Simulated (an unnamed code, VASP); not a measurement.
# NaNiO2 in two plane-wave programs, part 2 of 2

One calculation is typed for both programs; each brings its own data sets and cutoff. How far apart do they land?

VASP 6.6.1 and the unnamed code.

So far: The structure; VASP: relaxation of cell and atoms, PBEsol.

## 3. The unnamed code: relaxation of cell and atoms, PBEsol

Level of this step: the unnamed code beside VASP: Kohn-Sham DFT, plane waves, PBEsol (unnamed code).

The unnamed code runs on its default PAW (the set named soft_2) files.

The same cell, functional, mesh and smearing now go to the unnamed code, which takes its cutoff from its data sets.

File input.yaml:

```yaml
crystal:
  lattice:
    - [1.4725919176, 0.85020134, 5.1728483878]
    - [-1.4725919176, 0.85020134, 5.1728483878]
    - [0.0, -1.70040268, 5.1728483878]
  atoms:
    - { symbol: Na, position: [0.5, 0.5, 0.5], spin: 0.01 }
    - { symbol: Ni, position: [0.0, 0.0, 0.0], spin: 1.01 }
    - { symbol: O, position: [0.26896567, 0.26896567, 0.26896567], spin: -0.01 }
    - { symbol: O, position: [0.73103433, 0.73103433, 0.73103433], spin: -0.01 }
hamiltonian:
  xc: pbesol
  pseudopotentials: { kind: paw }
magnetization:
  spin_polarized: true
kpoints:
  mp_grid: { grid: [10, 10, 10] }
scf:
  occupations: { method: fermi_dirac, width: 0.05 }
relax:
  f_tol: 0.01
  max_steps: 60
  cell: { stress_tol: 0.05 }
output:
  forces: true
  stress: true
```

On the command line:

```sh
$ dft run input.yaml --threads 4 --pin off --max-ram 9216MiB --backend cpu --events-out ev --progress --plain --runs-dir out
```

Numbers of over 12 decimals in the logs are rounded to 6 here.

What it wrote:

```text
basis.fft_grid_basis auto: the FFT boxes are laid along the combinations [[1, 0, -1], [0, 1, -1], [0, 0, 1]] of the cell's own vectors, 2.945, 2.945 and 5.445 Å long. The dense box has 20×20×40 points. Along the cell's own vectors, as sized, it would have 40×40×40, 4.00 times as many. Of the 12 symmetry operations that the crystal satisfies within crystal.symmetry.tolerance (time reversal apart; of a slab, those that [...]
Engine: dft, aarch64-unknown-linux-gnu
Pseudopotentials: kind: paw
Pseudopotential: Na, paw, valence charge 9, recommended cutoff 420 eV (normal), Na.paw
Pseudopotential: Ni, paw, valence charge 18, recommended cutoff 420 eV (normal), Ni.paw
Pseudopotential: O, paw, valence charge 6, recommended cutoff 420 eV (normal), O.paw
Functional definition: PBEsol
  exchange = pbesol_x
  correlation = pbesol_c
Crystal: 4 atoms, lattice volume = 38.858 Å³
Basis set: ecut = 420 eV, 755 PW (Γ), FFT grids on a1−a3, a2−a3, a3, exchange–correlation on 40×40×80 points (8 copies of the dense FFT grid, shifted against one another)
Bands: 25, of which v1, the nominal top of the filled ones, is band 20 counted from 1 (19 counted from 0)
Symmetry: 12 space group operations
Space group: R-3m (ITA 166), of the structure as read, at distance tolerance 3.4e-5 Å
Magnetic group: BNS 166.97 (UNI 1327), of the structure as read, at distance tolerance 3.4e-5 Å
k-points: 116 of 1000
Non-local potential: Na, projectors of the file, l = 0: 3, l = 1: 2, l = 2: 1
Non-local potential: Ni, projectors of the file, l = 0: 3, l = 1: 2, l = 2: 3, l = 3: 1
Non-local potential: O, projectors of the file, l = 0: 2, l = 1: 2, l = 2: 1
PAW form: soft (Blöchl's): semilocal exchange-correlation on the pseudo side does not see the compensation charge
PAW frozen core: Na, regenerated for the run's functional, and the local potential with it (the file was generated under x = pbe(κ = 0.804, μ = 0.219515), c = pbe(β = 0.066725))
PAW frozen core: Ni, regenerated for the run's functional, and the local potential with it (the file was generated under x = pbe(κ = 0.804, μ = 0.219515), c = pbe(β = 0.066725))
PAW frozen core: O, regenerated for the run's functional, and the local potential with it (the file was generated under x = pbe(κ = 0.804, μ = 0.219515), c = pbe(β = 0.066725))
PAW one-centre angular grid: Na, 110 points (default); XC on 64 Gauss nodes
PAW one-centre angular grid: Ni, 590 points (default); XC on 64 Gauss nodes
PAW one-centre angular grid: O, 110 points (default); XC on 64 Gauss nodes
Initial density: superposition of atomic densities (chi_scale 0.1, normalization cell, long waves kept (reshape's long-wave potential 0.11 eV rms))
Starting moments: Σ|m| = 1.04 μB on 4 of 4 sites
Initial wavefunctions: pseudopotential atomic-orbital guess
Functional: x = pbesol(κ = 0.804, μ = 0.123457), c = pbesol(β = 0.046)
SCF iter   1: F=—  HF=-8401.014262 eV  |F-HF|=—  |Δ(HF+E_count)|=         —  Δρ=1.11e-1 (↑8.16e-2 ↓1.11e-1)  dr2=1.01e1  dr2_m=1.37e-1  M=0.934 μB ∫|m|=0.938 μB  β_m=0.30  ethr=3.10e-3  ⟨swp⟩=5.4  Hψ=22660  notcnv=0
Mixer restart at iter 1: flushing history
preconditioner: auto → Kerker (q_TF=auto, 2.730 Å⁻¹)  [metal: Δε(μ)=0.003 eV  Ē_g=16.905 eV  σ=0.050 eV  W_gap=0.01  n_scr=16 (ndim 8)  ℏωp=32.1 eV  f_vac=0.000  D(μ)=1.92/eV (n_scr^D=22)]
spin=Collinear: Kerker preconditioning applied to the charge; magnetization (m = ρ↑ − ρ↓) channel mixes plain (no charge-response kernel on spin).
SCF iter   2: F=—  HF=-8400.327407 eV  |F-HF|=—  |Δ(HF+E_count)|=   6.87e-1  Δρ=5.13e-2 (↑3.21e-2 ↓5.13e-2)  dr2=2.08e0  dr2_m=6.43e-2  M=0.974 μB ∫|m|=0.980 μB  β_m=0.38  ethr=3.10e-3  ⟨swp⟩=3.0  Hψ=14077  notcnv=0  defer=18
SCF iter   3: F=—  HF=-8401.018670 eV  |F-HF|=—  |Δ(HF+E_count)|=   6.91e-1  Δρ=2.43e-2 (↑1.66e-2 ↓2.43e-2)  dr2=5.18e-1  dr2_m=2.25e-2  M=0.997 μB ∫|m|=1.008 μB  β_m=0.52  ethr=3.10e-3  ⟨swp⟩=2.4  Hψ=9667  notcnv=0  defer=17
SCF iter   4: F=—  HF=-8401.907657 eV  |F-HF|=—  |Δ(HF+E_count)|=   8.89e-1  Δρ=1.34e-2 (↑1.34e-2 ↓1.27e-2)  dr2=2.43e-1  dr2_m=1.89e-3  M=1.000 μB ∫|m|=1.018 μB  β_m=0.71  ethr=1.33e-3  ⟨swp⟩=2.4  Hψ=8585  notcnv=0  defer=17
SCF iter   5: F=—  HF=-8402.042202 eV  |F-HF|=—  |Δ(HF+E_count)|=         —  Δρ=5.25e-3 (↑3.90e-3 ↓5.25e-3)  dr2=4.77e-2  dr2_m=3.11e-4  M=1.000 μB ∫|m|=1.023 μB  β_m=0.71  ethr=6.24e-4  ⟨swp⟩=2.3  Hψ=10447  notcnv=0  defer=9
Mixer restart at iter 5: flushing history
SCF iter   6: F=—  HF=-8402.036988 eV  |F-HF|=—  |Δ(HF+E_count)|=   5.21e-3  Δρ=4.14e-3 (↑3.90e-3 ↓4.14e-3)  dr2=1.69e-2  dr2_m=7.05e-5  M=1.000 μB ∫|m|=1.023 μB  β_m=0.65  ethr=1.22e-4  ⟨swp⟩=2.2  Hψ=8804  notcnv=0  defer=9
SCF iter   7: F=—  HF=-8402.035743 eV  |F-HF|=—  |Δ(HF+E_count)|=   1.24e-3  Δρ=1.87e-3 (↑1.87e-3 ↓1.82e-3)  dr2=1.04e-2  dr2_m=1.16e-5  M=1.000 μB ∫|m|=1.023 μB  β_m=0.65  ethr=4.34e-5  ⟨swp⟩=2.0  Hψ=12442  notcnv=0  defer=9
SCF iter   8: F=—  HF=-8402.034151 eV  |F-HF|=—  |Δ(HF+E_count)|=   1.59e-3  Δρ=1.25e-3 (↑7.67e-4 ↓1.25e-3)  dr2=2.11e-3  dr2_m=4.39e-5  M=1.000 μB ∫|m|=1.024 μB  β_m=0.83  ethr=2.67e-5  ⟨swp⟩=2.0  Hψ=7801  notcnv=0  defer=9
SCF iter   9: F=—  HF=-8402.033840 eV  |F-HF|=—  |Δ(HF+E_count)|=   3.11e-4  Δρ=4.28e-4 (↑3.57e-4 ↓4.28e-4)  dr2=4.74e-4  dr2_m=1.24e-6  M=1.000 μB ∫|m|=1.024 μB  β_m=0.89  ethr=5.41e-6  ⟨swp⟩=2.1  Hψ=7932  notcnv=0  defer=9
SCF iter  10: F=—  HF=-8402.033784 eV  |F-HF|=—  |Δ(HF+E_count)|=   5.60e-5  Δρ=4.54e-4 (↑3.09e-4 ↓4.54e-4)  dr2=2.30e-4  dr2_m=2.35e-6  M=1.000 μB ∫|m|=1.024 μB  β_m=0.94  ethr=1.22e-6  ⟨swp⟩=2.3  Hψ=8060  notcnv=0  defer=9
SCF iter  11: F=—  HF=-8402.033741 eV  |F-HF|=—  |Δ(HF+E_count)|=   4.29e-5  Δρ=4.78e-5 (↑4.78e-5 ↓4.53e-5)  dr2=8.83e-6  dr2_m=2.52e-8  M=1.000 μB ∫|m|=1.024 μB  β_m=0.97  ethr=5.90e-7  ⟨swp⟩=2.0  Hψ=6640  notcnv=0  defer=9
SCF iter  12: F=—  HF=-8402.033756 eV  |F-HF|=—  |Δ(HF+E_count)|=   1.56e-5  Δρ=3.55e-5 (↑1.84e-5 ↓3.55e-5)  dr2=1.22e-6  dr2_m=3.26e-8  M=1.000 μB ∫|m|=1.024 μB  β_m=0.99  ethr=2.26e-8  ⟨swp⟩=2.0  Hψ=7689  notcnv=0  defer=9
SCF iter  13: F=—  HF=-8402.033756 eV  |F-HF|=—  |Δ(HF+E_count)|=   1.09e-7  Δρ=8.58e-6 (↑5.35e-6 ↓8.58e-6)  dr2=5.96e-8  dr2_m=1.38e-9  M=1.000 μB ∫|m|=1.024 μB  β_m=0.95  ethr=3.13e-9  ⟨swp⟩=2.7  Hψ=8816  notcnv=0  defer=9
SCF iter  14: F=-8402.033756 eV  HF=-8402.033756 eV  |F-HF|=5.38e-9  |Δ(HF+E_count)|=  6.15e-10  Δρ=3.02e-6 (↑2.23e-6 ↓3.02e-6)  dr2=8.75e-9  dr2_m=9.09e-11  M=1.000 μB ∫|m|=1.024 μB  ethr=1.53e-10  ⟨swp⟩=2.0  Hψ=18220  notcnv=0
SCF 1 converged in 14 iterations: F = -8402.033756 eV  dr2 = 8.75e-9
  greatest PAW one-centre occupation: 1.001 electrons in one spin orbital (limit 2), on the Ni atom at site 1 (counted from 0), in its partial waves of l = 1
relax step   1: F+E_penalty+E_count = -8402.03375639 eV  Δ(F+E_penalty+E_count) = +0.000e0 eV  max|allowed force component| = 3.149e-1 eV/Å  Δτ_max = 0.0000 Å  P = -1.159 GPa  Ω = 38.858 Å³  (14 SCF iters, dr2 threshold 1.00e-7 eV, accepted)
[...]
relax step   2: F+E_penalty+E_count = -8402.03878515 eV  Δ(F+E_penalty+E_count) = -5.029e-3 eV  max|allowed force component| = 1.602e-1 eV/Å  Δτ_max = 0.0098 Å  P = -0.653 GPa  Ω = 38.853 Å³  energy of the carried Pulay correction = +2.571e-5 eV  (7 SCF iters, dr2 threshold 4.00e-7 eV, accepted)
[...]
relax step   3: F+E_penalty+E_count = -8402.04052724 eV  Δ(F+E_penalty+E_count) = -1.742e-3 eV  max|allowed force component| = 9.003e-4 eV/Å  Δτ_max = 0.0099 Å  P = +0.056 GPa  Ω = 38.826 Å³  energy of the carried Pulay correction = +1.440e-4 eV  (8 SCF iters, dr2 threshold 4.00e-7 eV, accepted)
[...]
relax step   4: F+E_penalty+E_count = -8402.04046646 eV  Δ(F+E_penalty+E_count) = +6.078e-5 eV  max|allowed force component| = 6.118e-6 eV/Å  Δτ_max = 0.0001 Å  P = -0.003 GPa  Ω = 38.840 Å³  energy of the carried Pulay correction = +8.048e-5 eV  (7 SCF iters, dr2 threshold 1.13e-8 eV, accepted)
[...]
relax step   5: F+E_penalty+E_count = -8402.04036790 eV  Δ(F+E_penalty+E_count) = +9.855e-5 eV  max|allowed force component| = 1.102e-4 eV/Å  Δτ_max = 0.0000 Å  P = -0.003 GPa  Ω = 38.840 Å³  stress off target by 9.33e-3 GPa  SCF on the basis re-selected at this cell (its energy is not comparable with the rows above)  (7 SCF iters)
basis re-selected at this cell: Δ(F+E_penalty+E_count) = +9.855e-5 eV, ΔP = -0.001 GPa vs the last step (what re-selecting the basis moved, of the pressure what is left beyond the Pulay correction that the steps carried, after the strain that the cell walked since its last selection, with what the two solves' SCF thresholds leave and, on support functions, any second-order correction that the steps lacked; it is no m [...]
SCF converged after 7 iterations
Magnetization: 1.0000 μB (20.0000 up, 19.0000 down)
Absolute magnetization: 1.0226 μB (∫|ρ↑−ρ↓|, with the PAW one-centre terms)
Spin contamination: 0.0139 ħ² per cell (⟨S²⟩ above its minimum at these occupations)
Per-site moments (μB) at R_I (Å): [(0.00748208, 0.964352), (0.739237, 0.809612), (0.101211, 0.809612), (0.101211, 0.809612)]
Free energy (F): -8402.040368 eV
Harris-Foulkes:  -8402.040368 eV  (|F-HF|=1.09e-11)
Internal energy: -8402.021102 eV  (E = F + TS)
E sigma→0 (E₀):  -8402.030735 eV
Entropy (-TS):   -0.019265 eV (-4.816 meV/atom)
Fermi energy:    10.257096 eV
--- Per-component energies (eV) ---
  E_band       = -572.552932
  E_kinetic    = 747.789757
  E_local      = -6242.142172  (includes V_loc(G=0)·N_el)
  E_nonlocal   = 847.454764
  E_hartree    = 2521.666618
  E_xc         = -268.311298
  E_vxc        = -345.696319  (∫ρ·V_xc dr)
  E_paw        = -2147.587576  (= ΣΔE_a)
  E_vpaw       = -623.297887  (= ΣTr[D̂ρ^β])
  E_aug_tail   = 0.005411  (compensation charges beyond the density's cutoff)
  E_ewald      = -3861.219164
  E_core_change = 0.322558  (= ΣΔE_core)
  E_smearing   = -0.019265  (= −TS)
  E_closure    = -0.000000  (closes the sum)
  Σ components = -8402.040368   (vs F -8402.040368, Δ=0.00e0)
--- Forces (eV/Å), atoms counted from 1 ---
  atom   1  Na     0.00000000     0.00000000     0.00000000
  atom   2  Ni     0.00000000     0.00000000     0.00000000
  atom   3  O      0.00000000    -0.00000000    -0.00011022
  atom   4  O     -0.00000000     0.00000000     0.00011022
  max |Σ_I F_I| component: 4.07e-20 eV/Å
--- Stress (GPa, compression-positive) ---
       -0.009329       0.000000      -0.000000
        0.000000      -0.009329       0.000000
       -0.000000      -0.000000       0.008438
  P = ⅓ Tr σ = -0.0034 GPa (-0.034 kbar)
--- Relaxed structure (4 steps of the walk, 4 accepted, 1 SCFs on fresh bases) ---
  F+E_penalty+E_count = -8402.04036790 eV   max|allowed force component| = 1.102e-4 eV/Å   (the final SCF, on the basis selected at the relaxed cell)
  cell:  # Å, volume = 38.8401 Å³
    - [1.474881, 0.851523, 5.154376]
    - [-1.474881, 0.851523, 5.154376]
    - [0, -1.703046, 5.154376]
  atoms:
    - { symbol: Na, position: [0.5, 0.5, 0.500000] }
    - { symbol: Ni, position: [0, 0, 0] }
    - { symbol: O, position: [0.270241, 0.270241, 0.270241] }
    - { symbol: O, position: [0.729759, 0.729759, 0.729759] }
```

Wall time 19 s (4 threads of Arm Neoverse V1, shared host); peak memory 0.49 GiB; 73 s of CPU time.

## 4. Differences

Known differences besides the potentials themselves: both relaxations stop at a tolerance, which leaves soft axes loose, and VASP keeps its plane-wave basis; the data sets hold 39 valence electrons in the unnamed code (default PAW (the set named soft_2) files) and 29 in VASP; the cutoff is 420 eV in the unnamed code and 560 eV in VASP; the unnamed code makes its cores anew for this functional, VASP keeps those of its PBE data sets; the unnamed code adds a Pulay correction to the stress that steers its cell, VASP none; site moments are counted in spheres of each program's own size. Total energies have different zeros and are not compared.

Both answers:

```csv
quantity,unnamed code,VASP,difference
volume (Å³),38.84,38.89,-0.12 %
"edge a after relaxation, in the typed setting (Å)",5.428,5.433,-0.08 %
total moment (μB),1.00,1.00,0.00
moment on Ni2 (μB),0.74,0.72,+0.01
moment on O3 (μB),0.10,0.10,0.00
moment on O4 (μB),0.10,0.10,0.00
```

The walks stopped with 0.00 GPa left in the unnamed code and 0.06 GPa in VASP; each walk ends within a tolerance, so the volume difference is uncertain by about these residues over the bulk modulus, most in soft cells.

## 5. VASP: relaxation of cell and atoms, r2SCAN with rVV10

The relaxed volume is the usual yardstick between codes: its relative difference is about their pressure difference at one cell divided by the bulk modulus.

File INCAR:

```
SYSTEM = NaNiO2
PREC = Accurate
ENCUT = 560
EDIFF = 1E-06
NELM = 100
ISMEAR = -1
SIGMA = 0.05
LREAL = .FALSE.
ALGO = Normal
METAGGA = R2SCAN
LUSE_VDW = .TRUE.
IVDW_NL = 2
BPARAM = 11.95
CPARAM = 0.0093
LASPH = .TRUE.
NBANDS = 23
ISPIN = 2
MAGMOM = 0.01 1.01 -0.01 -0.01
LMAXMIX = 4
LORBIT = 11
LWAVE = .FALSE.
LCHARG = .FALSE.
KPAR = 8
IBRION = 2
NSW = 60
ISIF = 3
EDIFFG = -0.01
```

File POSCAR:

```
NaNiO2
1.0
    1.4725919176      0.8502013400      5.1728483878
   -1.4725919176      0.8502013400      5.1728483878
    0.0000000000     -1.7004026800      5.1728483878
Na Ni O
1 1 2
Direct
    0.5000000000      0.5000000000      0.5000000000
    0.0000000000      0.0000000000      0.0000000000
    0.2689656700      0.2689656700      0.2689656700
    0.7310343300      0.7310343300      0.7310343300
```

File KPOINTS:

```
Automatic mesh
0
Gamma
10 10 10
0 0 0
```

Potentials, in the order of the species: Na_pv, Ni and O (PBE family, release 64).

On the command line:

```sh
$ mpirun -np 8 vasp_std
```

What it wrote:

```text
[banner, memory and clock lines left out]
running    8 mpi-ranks, on    1 nodes
[...]
[... a notice as in an earlier step ...]

|                                                                             |
|               ----> ADVICE to this user running VASP <----                  |
|                                                                             |
|     You have switched on vdW-DFT.                                           |
|     This routine was written and supplied by Jiri Klimes. We recommend      |
|     that you carefully read and cite the following publications:            |
|       J. Klimes, D.R. Bowler, A. Michelides                                 |
|          J. Phys.: Cond Matt. 22 022201 (2010)                              |
|       J. Klimes, D.R. Bowler, A. Michelides                                 |
|          Phys. Rev. B. 83, 195131 (2011)                                    |
|     and references therein.                                                 |
[...]
Total rVV10 correction in eV:      0.8358510    30.8706188
Total rVV10 correction in eV:      0.8358510    30.8706188
Total rVV10 correction in eV:      0.8358510    30.8706188
DAV:   5    -0.321975079732E+02    0.15703E-06   -0.60711E-07  5959   0.951E-03
Total rVV10 correction in eV:      0.8358521    30.8706188
Total rVV10 correction in eV:      0.8358521    30.8706188
Total rVV10 correction in eV:      0.8358521    30.8706188
Total rVV10 correction in eV:      0.8358521    30.8706188
Total rVV10 correction in eV:      0.8358521    30.8706188
Total rVV10 correction in eV:      0.8358521    30.8706188
Total rVV10 correction in eV:      0.8358521    30.8706188
Total rVV10 correction in eV:      0.8358521    30.8706188
Total rVV10 correction in eV:      0.8358505    30.8706188
Total rVV10 correction in eV:      0.8358505    30.8706188
Total rVV10 correction in eV:      0.8358505    30.8706188
Total rVV10 correction in eV:      0.8358505    30.8706188
Total rVV10 correction in eV:      0.8358505    30.8706188
Total rVV10 correction in eV:      0.8358505    30.8706188
Total rVV10 correction in eV:      0.8358505    30.8706188
Total rVV10 correction in eV:      0.8358505    30.8706188
   9 F= -.32197508E+02 E0= -.32188518E+02  d E =-.528509E-03  mag=     1.0000
[...]
reached required accuracy - stopping structural energy minimisation
```

Hardware: 8 MPI ranks of Intel Xeon 6975P-C (Granite Rapids), shared host.

Parts of OUTCAR (step 5):

```text
  Total        0.0209781      0.0209781     -0.0195313      0.0000000      0.0000000      0.0000000
  in kB        0.8754245      0.8754245     -0.8150506      0.0000000      0.0000000      0.0000000
  external PRESSURE =       0.3119328 kB  Pullay stress =       0.0000000 kB

 POSITION                                       TOTAL-FORCE (eV/Angst)
 -----------------------------------------------------------------------------------
      0.00000      0.00000      7.72784         0.000000      0.000000      0.000000
     -0.00000      0.00000      0.00000        -0.000000      0.000000      0.000000
      0.00000      0.00000      4.15114        -0.000000      0.000000     -0.003839
      0.00000      0.00000     11.30455        -0.000000     -0.000000      0.003839
 -----------------------------------------------------------------------------------
    total drift:                               -0.000000     -0.000000      0.000000

  FREE ENERGIE OF THE ION-ELECTRON SYSTEM (eV)
  ---------------------------------------------------
  free  energy   TOTEN  =       -32.1975079732 eV

  energy  without entropy=      -32.1795276198  energy(sigma->0) =      -32.18851780

 magnetization (x)
# of ion       s       p       d       tot
------------------------------------------
    1        0.004   0.003   0.000   0.008
    2        0.003   0.004   0.933   0.941
    3        0.012   0.001   0.000   0.013
    4        0.012   0.001   0.000   0.013
--------------------------------------------------
tot          0.031   0.010   0.933   0.975

[... 2 parts as in an earlier step ...]

[... 2 further parts left out ...]
[key lines of the parts left out:]
E-fermi :   4.7651
```

## 6. The unnamed code: relaxation of cell and atoms, r2SCAN with rVV10

The same cell, functional, mesh and smearing now go to the unnamed code, which takes its cutoff from its data sets.

input.yaml: that of step 3 with these lines changed.

```diff
@@ -11,4 +11,5 @@
 hamiltonian:
-  xc: pbesol
+  xc: r2scan
   pseudopotentials: { kind: paw }
+  dispersion: rvv10
 magnetization:
```

On the command line:

```sh
$ dft run input.yaml --threads 4 --pin off --max-ram 9216MiB --backend cpu --events-out ev --progress --plain --runs-dir out
```

What it wrote:

```text
[...]
Crystal: 4 atoms, lattice volume = 38.858 Å³
Basis set: ecut = 500 eV, 1003 PW (Γ), FFT grids on a1−a3, a2−a3, a3, exchange–correlation on 100×100×180 points (64 copies of the dense FFT grid, shifted against one another)
Bands: 25, of which v1, the nominal top of the filled ones, is band 20 counted from 1 (19 counted from 0)
[...]
cell:  # Å, volume = 38.5049 Å³
    - [1.467096, 0.847028, 5.164272]
    - [-1.467096, 0.847028, 5.164272]
    - [0, -1.694056, 5.164272]
  atoms:
    - { symbol: Na, position: [0.500000, 0.500000, 0.500000] }
    - { symbol: Ni, position: [0, 0, 0] }
    - { symbol: O, position: [0.268893, 0.268893, 0.268893] }
    - { symbol: O, position: [0.731107, 0.731107, 0.731107] }
[key lines of the parts left out:]
SCF converged after 12 iterations
Magnetization: 1.0000 μB (20.0000 up, 19.0000 down)
Free energy (F): -8469.469757 eV
Fermi energy:    9.866569 eV
P = ⅓ Tr σ = 0.0041 GPa (0.041 kbar)
```

Run time: 49 s. Hardware: 4 threads; peak memory 0.69 GiB.

## 7. Differences

What differs besides the data sets and the points named for the pairs above, as far as they apply: VASP keeps PBE cores, the unnamed code makes them for the functional; the cutoff is 500 eV in the unnamed code and 560 eV in VASP. Total energies have different zeros and are not compared.

The two programs side by side:

```csv
quantity,unnamed code,VASP,difference
volume (Å³),38.50,38.39,+0.29 %
"edge a after relaxation, in the typed setting (Å)",5.435,5.423,+0.22 %
total moment (μB),1.00,1.00,0.00
moment on Ni2 (μB),0.94,0.94,0.00
```

The walks stopped with 0.00 GPa left in the unnamed code and 0.03 GPa in VASP; each walk ends within a tolerance, so the volume difference is uncertain by about these residues over the bulk modulus, most in soft cells.

## 8. Summary of results

```json
{
 "difference in volume (relaxation of cell and atoms, PBEsol)": "-0.12 %",
 "difference in volume (relaxation of cell and atoms, r2SCAN with rVV10)": "0.29 %"
}
```

In words: The difference in volume is 0.29 % (relaxation of cell and atoms, r2SCAN with rVV10), within the 1.2 % picked in this series as the mark of a large difference, as far as the stopping tolerances let one tell. Such differences can come from data sets, numerical settings and the points named under the comparisons, not from the functional's error against experiment.

[Lines on the potential files, build, host, timing and source positions are cut from VASP's logs without a mark.]

[Logs are printed without paths, hosts, clocks, repeated set-up lines and the standing remarks that a program may print on its own settings, such as how far it seeks lower states.]

[Hosts, paths, dates, database ids (printed as entryN), source tags and the programs' standing remarks are cut or masked in the printed files.]
